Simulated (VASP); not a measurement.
# CsPbI2Br (P1) in VASP: single point with PBE

Aim: the single point of CsPbI2Br with PBE.

Everything below comes from runs of VASP 6.6.1. Logs are shortened: lines on timing, memory, paths and dates and some standing lists are left out, and cuts for length are marked.

### Step 1. The cell of the first run

The typed cell holds 5 atoms: a = 6.600 Å, b = 6.569 Å, c = 6.011 Å, α = 89.70°, β = 86.64°, γ = 91.85°.

### Step 2. Single point, PBE (atoms moved at random and the cell strained at random)

INCAR

```
ALGO = Normal ; EDIFF = 1E-6
ENCUT = 520 ; GGA = PE
ISIF = 2 ; ISMEAR = 0
LASPH = True ; LCHARG = False
LREAL = False ; LWAVE = False
NBANDS = 30 ; NELM = 100
PREC = Accurate ; SIGMA = 0.02
```

KPOINTS

```
k-points
0
Gamma
  4 4 6
```

POSCAR

```
CsPbI2Br
1.0
    6.5958812416     -0.1063399373      0.1912588800
   -0.1063399373      6.5678299392      0.0184883584
    0.1788666000      0.0172904380      6.0087253160
Cs Pb I Br
1 1 2 1
Direct
    0.5014164048      0.5019653989      0.5043289245
    0.0033535698     -0.0006070306     -0.0015799484
   -0.0015042439      0.4981334200      0.0041645562
    0.4975216837     -0.0032076942     -0.0023967583
   -0.0007874144      0.0037143373      0.4954832260
```

Potentials or basis: VASP PAW PBE potentials, release 64 (Cs_sv, Pb_d, I, Br).

Started as:

```
$ cat potpaw_PBE.64/Cs_sv/POTCAR potpaw_PBE.64/Pb_d/POTCAR potpaw_PBE.64/I/POTCAR potpaw_PBE.64/Br/POTCAR > POTCAR
$ mpirun -np 1 vasp_std > vasp.out
```

OUTCAR:

```text
EDIFF = 1E-6
   ENCUT = 520
   GGA = PE
   ISIF = 2
   ISMEAR = 0
   LASPH = True
   LREAL = False
   NELM = 100
   PREC = Accurate

 ion  position               nearest neighbor table
   1  0.501  0.502  0.504-
   2  0.003  0.999  0.998-   5 2.99   5 3.03   4 3.26   3 3.28   3 3.29   4 3.34
   3  0.998  0.498  0.004-   2 3.28   2 3.29
   4  0.498  0.997  0.998-   2 3.26   2 3.34
   5  0.999  0.004  0.495-   2 2.99   2 3.03

  LATTYP: Found a triclinic cell.
 ALAT       =    11.0176297117
 B/A-ratio  =     0.5962005395
 C/A-ratio  =     0.5456175224
 COS(alpha) =     0.0052075391
 COS(beta)  =     0.5135854154
 COS(gamma) =     0.6183352118

  Lattice vectors:

 A1 = (   6.5233545789,  -6.6914603145,  -5.8359547944)
 A2 = (   0.1063399373,  -6.5678299392,  -0.0184883584)
 A3 = (  -0.1788666000,  -0.0172904380,  -6.0087253160)

Analysis of symmetry for initial positions (statically):
=====================================================================
 Subroutine PRICEL returns:
 Original cell was already a primitive cell.

 Routine SETGRP: Setting up the symmetry group for a
 triclinic supercell.

 Subroutine GETGRP returns: Found  1 space group operations
 (whereof  1 operations were pure point group operations)
 out of a pool of  2 trial point group operations.

The static configuration has the point symmetry C_1 .

Analysis of symmetry for dynamics (positions and initial velocities):
=====================================================================
 Subroutine PRICEL returns:
 Original cell was already a primitive cell.

 Routine SETGRP: Setting up the symmetry group for a
 triclinic supercell.

 Subroutine GETGRP returns: Found  1 space group operations
 (whereof  1 operations were pure point group operations)
 out of a pool of  2 trial point group operations.

The dynamic configuration has the point symmetry C_1 .

 Subroutine INISYM returns: Found  1 space group operations
 (whereof  1 operations are pure point group operations),
 and found     1 'primitive' translations

----------------------------------------------------------------------------------------

                                     Primitive cell

  volume of cell :     260.0063

  direct lattice vectors                    reciprocal lattice vectors
     6.595881242 -0.106339937  0.191258880     0.151780808  0.002470226 -0.004525291
    -0.106339937  6.567829939  0.018488358     0.002470226  0.152298728 -0.000511781
     0.178866600  0.017290438  6.008725316    -0.004838813 -0.000547239  0.166570264

  length of vectors
     6.599510398  6.568716778  6.011411826     0.151868344  0.152319620  0.166641431

  position of ions in fractional coordinates (direct lattice)
     0.501416405  0.501965399  0.504328925
     0.003353570  0.999392969  0.998420052
     0.998495756  0.498133420  0.004164556
     0.497521684  0.996792306  0.997603242
     0.999212586  0.003714337  0.495483226

  ion indices of the primitive-cell ions
   primitive index   ion index
                 1           1
                 2           2
                 3           3
                 4           4
                 5           5

----------------------------------------------------------------------------------------

 KPOINTS: k-points

Automatic generation of k-mesh.
 Grid dimensions read from file:
 generate k-points for:    4    4    6

 Generating k-lattice:

  Cartesian coordinates                     Fractional coordinates (reciprocal lattice)
     0.037945202  0.000617557 -0.001131323     0.250000000  0.000000000 -0.000000000
     0.000617557  0.038074682 -0.000127945     0.000000000  0.250000000  0.000000000
    -0.000806469 -0.000091206  0.027761711     0.000000000 -0.000000000  0.166666667

  Length of vectors
     0.037967086  0.038079905  0.027773572

  Shift w.r.t. Gamma in fractional coordinates (k-lattice)
     0.000000000  0.000000000  0.000000000

 Subroutine IBZKPT returns following result:
 ===========================================

 Found     52 irreducible k-points:

 Following reciprocal coordinates:
            Coordinates               Weight
  0.000000  0.000000  0.000000      1.000000
  0.250000  0.000000 -0.000000      2.000000
  0.500000  0.000000 -0.000000      1.000000
  0.000000  0.250000  0.000000      2.000000
  0.250000  0.250000 -0.000000      2.000000
  0.500000  0.250000  0.000000      2.000000
[... 16 lines left out ...]
 -0.000000 -0.250000  0.166667      2.000000
  0.250000 -0.250000  0.166667      2.000000
 [... further k-points ...]
   k-points           NKPTS =     52   k-points in BZ     NKDIM =     52   number of bands    NBANDS=     30
   number of dos      NEDOS =    301   number of ions     NIONS =      5
   total plane-waves  NPLWV = 120000
   dimension x,y,z NGX =    50 NGY =   50 NGZ =   48
   dimension x,y,z NGXF=   100 NGYF=  100 NGZF=   96
   ions per type =               1   1   2   1
   NGX,Y,Z   is equivalent  to a cutoff of  12.60, 12.65, 13.27 a.u.
   NGXF,Y,Z  is equivalent  to a cutoff of  25.19, 25.31, 26.55 a.u.
 SYSTEM =  unknown system
   PREC   = accura    normal or accurate (medium, high low for compatibility)
   ISTART =      0    job   : 0-new  1-cont  2-samecut
   ICHARG =      2    charge: 1-file 2-atom 10-const
   ISPIN  =      1    spin polarized calculation?
   LNONCOLLINEAR =      F non collinear calculations
   LSORBIT =      F    spin-orbit coupling
   LASPH  =      T    aspherical Exc in radial PAW
   ENCUT  =  520.0 eV  38.22 Ry    6.18 a.u.  12.27 12.21 11.18*2*pi/ulx,y,z
   NELM   =    100;   NELMIN=  2; NELMDL= -5     # of ELM steps
   EDIFF  = 0.1E-05   stopping-criterion for ELM
   LREAL  =      F    real-space projection
   EDIFFG = 0.1E-04   stopping-criterion for IOM
   NSW    =      0    number of steps for IOM
   IBRION =     -1    ionic relax: 0-MD 1-quasi-New 2-CG
   NFREE  =      0    steps in history (QN), initial steepest desc. (CG)
   ISIF   =      2    stress and relaxation
   ISYM   =      2    0-nonsym 1-usesym 2-fastsym
   POTIM  = 0.5000    time-step for ionic-motion
   TEBEG  =    0.0;   TEEND  =   0.0 temperature during run
   PSTRESS=    0.0 pullay stress
   NELECT =      44.0000    total number of electrons
   NUPDOWN=      -1.0000    fix difference up-down
   EMIN   =  10.00;   EMAX   =-10.00  energy-range for DOS
   EFERMI =   0.00;   METHOD = LEGACY
   ISMEAR =     0;   SIGMA  =   0.02  broadening in eV -4-tet -1-fermi 0-gaus
   EFERMI_NEDOS =   21; number of points for ismear=-14 and -15
   IALGO  =     38    algorithm
   IMIX   =      4    mixing-type and parameters
     AMIX     =   0.40;   BMIX     =  1.00
     AMIX_MAG =   1.60;   BMIX_MAG =  1.00
  volume/ion in A,a.u.               =      52.00       350.92
  Fermi-wavevector in a.u.,A,eV,Ry     =   0.905519  1.711184 11.156307  0.819965
  Thomas-Fermi vector in A             =   2.029097
   LORBIT       =      0    0 simple, 1 ext, 2 COOP (PROOUT), +10 PAW based schemes
   GGA     = PE    functional components
   LHFCALC =     F    Hartree Fock is set to
   AEXX    =    0.0000 exact exchange contribution
   IVDW    =     0    specifies the selected vdW correction
   LEPSILON=     F    determine dielectric tensor
   LRPA    =     F    only Hartree local field effects (RPA)
 non-spin polarized calculation
 Gauss-broadening in eV      SIGMA  =   0.02
  energy-cutoff  :      520.00
  volume of cell :      260.01
 maximum number of plane-waves:      7028
 NGX is ok and might be reduce to    50
   NGX = 25   NGY = 25   NGZ = 23

 number of electron      43.9999998 magnetization

 Free energy of the ion-electron system (eV)
  ---------------------------------------------------
  ext. energy  EPLUGINS =         0.00000000
  ---------------------------------------------------
  free energy    TOTEN  =       -14.59212648 eV

  energy without entropy =      -14.59212648  energy(sigma->0) =      -14.59212648

 E-fermi :   0.6400     XC(G=0):  -7.0346

 val. band max:        0.5162256692   @ k =   0.5000   0.5000   0.5000
 cond. band min:       2.1100463758   @ k =   0.5000   0.5000   0.5000
 fundamental gap:      1.5938207065
 Fermi energy:         0.6400485565

 k-point     1 :       0.0000    0.0000    0.0000
  band No.  band energies     occupation
      1     -20.6366      2.00000
      2     -16.0300      2.00000
      3     -16.0179      2.00000
      4     -15.9898      2.00000
      5     -15.9666      2.00000
      6     -15.9603      2.00000
[... 22 lines left out ...]
     29       5.7499      0.00000
     30       5.8235      0.00000

 k-point     2 :       0.2500    0.0000   -0.0000
  band No.  band energies     occupation
      1     -20.6365      2.00000
      2     -16.0295      2.00000
      3     -16.0156      2.00000
      4     -15.9899      2.00000
      5     -15.9666      2.00000
      6     -15.9603      2.00000
[... 22 lines left out ...]
     29       5.9562      0.00000
     30       6.0789      0.00000

 k-point     3 :       0.5000    0.0000   -0.0000
  band No.  band energies     occupation
      1     -20.6364      2.00000
      2     -16.0292      2.00000
      3     -16.0133      2.00000
      4     -15.9900      2.00000
      5     -15.9667      2.00000
      6     -15.9604      2.00000
[... 22 lines left out ...]
     29       6.1004      0.00000
     30       6.7280      0.00000

 k-point     4 :       0.0000    0.2500    0.0000
  band No.  band energies     occupation
      1     -20.6365      2.00000
      2     -16.0294      2.00000
      3     -16.0155      2.00000
      4     -15.9899      2.00000
      5     -15.9666      2.00000
      6     -15.9604      2.00000
[... 616 lines left out ...]
     29       6.4420      0.00000
     30       6.5037      0.00000

 k-point    23 :      -0.0000   -0.2500    0.1667
  band No.  band energies     occupation
      1     -20.6364      2.00000
      2     -16.0203      2.00000
      3     -16.0153      2.00000
      4     -15.9898      2.00000
      5     -15.9667      2.00000
      6     -15.9605      2.00000
[... 22 lines left out ...]
     29       5.9984      0.00000
     30       6.1521      0.00000

 k-point    24 :       0.2500   -0.2500    0.1667
  band No.  band energies     occupation
      1     -20.6363      2.00000
      2     -16.0194      2.00000
      3     -16.0134      2.00000
      4     -15.9899      2.00000
      5     -15.9668      2.00000
      6     -15.9606      2.00000
[... 22 lines left out ...]
     29       6.2412      0.00000
     30       6.3874      0.00000

 [... further k-points ...]

------------------------ aborting loop because EDIFF is reached ----------------------------------------

  FORCE on cell =-STRESS in cart. coord.  units (eV):
  Direction    XX          YY          ZZ          XY          YZ          ZX
  --------------------------------------------------------------------------------------
  -------------------------------------------------------------------------------------
  Total       -1.4245759     -1.3033515     -0.7098271      0.1868712     -0.0396815     -0.3676098
  in kB       -8.7783382     -8.0313450     -4.3740053      1.1515138     -0.2445204     -2.2652379
  external PRESSURE =      -7.0612295 kB  Pullay stress =       0.0000000 kB

 VOLUME and BASIS-vectors are now :
 -----------------------------------------------------------------------------
  energy-cutoff  :      520.00
  volume of cell :      260.01
      direct lattice vectors                 reciprocal lattice vectors
     6.595881242 -0.106339937  0.191258880     0.151780808  0.002470226 -0.004525291
    -0.106339937  6.567829939  0.018488358     0.002470226  0.152298728 -0.000511781
     0.178866600  0.017290438  6.008725316    -0.004838813 -0.000547239  0.166570264

 POSITION                                       TOTAL-FORCE (eV/Angst)
 -----------------------------------------------------------------------------------
      3.34411      3.25222      3.13555         0.003395     -0.001790     -0.001821
      0.09443      6.58075      6.01835         0.005904     -0.001358      0.003505
      6.53373      3.16555      0.22520        -0.002783      0.010132     -0.012159
      3.35403      6.51110      6.10791        -0.000029      0.000490     -0.010756
      6.67892     -0.07329      3.16840        -0.006487     -0.007474      0.021230
 -----------------------------------------------------------------------------------
    total drift:                                0.000131      0.000065      0.000120

  FREE ENERGIE OF THE ION-ELECTRON SYSTEM (eV)
  ---------------------------------------------------
  free  energy   TOTEN  =       -14.5921264788 eV

  energy  without entropy=      -14.5921264788  energy(sigma->0) =      -14.59212648
```

It took 4.3 min on 1 thread of Intel Xeon Platinum 8488C (Sapphire Rapids), shared host; peak memory 0.63 GiB.

What came out:

* Free energy: -14.5921 eV
* Pressure: -0.7 GPa
* Largest force: 0.023 eV/Å
* Band gap on the k mesh: 1.59 eV

Forces in eV/Å, atoms in the order of the input:
```
Cs   0.003 -0.002 -0.002
Pb   0.006 -0.001  0.004
I   -0.003  0.010 -0.012
I    0.000  0.000 -0.011
Br  -0.006 -0.007  0.021
```

Stress tensor (GPa, compression positive):
```
-0.88  0.12 -0.23
 0.12 -0.80 -0.02
-0.23 -0.02 -0.44
```

Caveat: the cell differs from its parent crystal (atoms moved at random and the cell strained at random); spin-orbit coupling is left out, which moves the levels of the heavy elements.
